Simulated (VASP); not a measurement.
Wanted: the native input for a VASP 6.6.1 run.

| Quantity | Value |
| --- | --- |
| Task | electric field gradients |
| Functional | PBE |
| Potentials or basis | VASP PAW PBE potentials, release 64 (Th, In_d) |
| Cutoff | 520 eV |
| k mesh | 7 × 7 × 7 |
| Occupations | fermi-dirac, width 0.03 eV |
| Spin | no spin polarisation |
| Dipole correction | no |
| Further INCAR settings | ALGO = Normal; EDIFF = 1e-08; NBANDS = 34 |

The structure of ThIn3 lies in POSCAR:

```
ThIn3
1.0
    4.9600000000      0.0000000000      0.0000000000
    0.0000000000      4.9600000000      0.0000000000
    0.0000000000      0.0000000000      4.9600000000
Th In
1 3
Direct
    0.0000000000      0.0000000000      0.0000000000
    0.0000000000      0.5000000000      0.5000000000
    0.5000000000      0.0000000000      0.5000000000
    0.5000000000      0.5000000000      0.0000000000
```

One way to write it, as run:

INCAR

```
SYSTEM = ThIn3
  ALGO = Normal
  EDIFF = 1E-8
  ENCUT = 520
  GGA = PE
  ISIF = 2
  ISMEAR = -1
  LASPH = .TRUE.
  LCHARG = .FALSE.
  LEFG = .TRUE.
  LREAL = .FALSE.
  LWAVE = .FALSE.
  NBANDS = 34
  NELM = 100
  PREC = Accurate
  SIGMA = 0.03
```

KPOINTS

```
k-points
0
G
  7 7 7
  0 0 0
```

Potentials or basis: VASP PAW PBE potentials, release 64 (Th, In_d).

Command:

```console
$ cat potpaw_PBE.64/Th/POTCAR potpaw_PBE.64/In_d/POTCAR > POTCAR
$ mpirun -np 1 vasp_std > vasp.out
```

It gave:

```json
{
  "Pressure": "-6.3 GPa",
  "Band gap on the k mesh": "none (metal or under the smearing width)"
}
```

Caveat: spin-orbit coupling is left out, which moves the levels of the heavy elements.

Wall time 2.1 min on 1 thread of AMD EPYC 7R43 64-Core Processor (Zen 3), with other jobs on the host, peak memory 0.25 GiB.
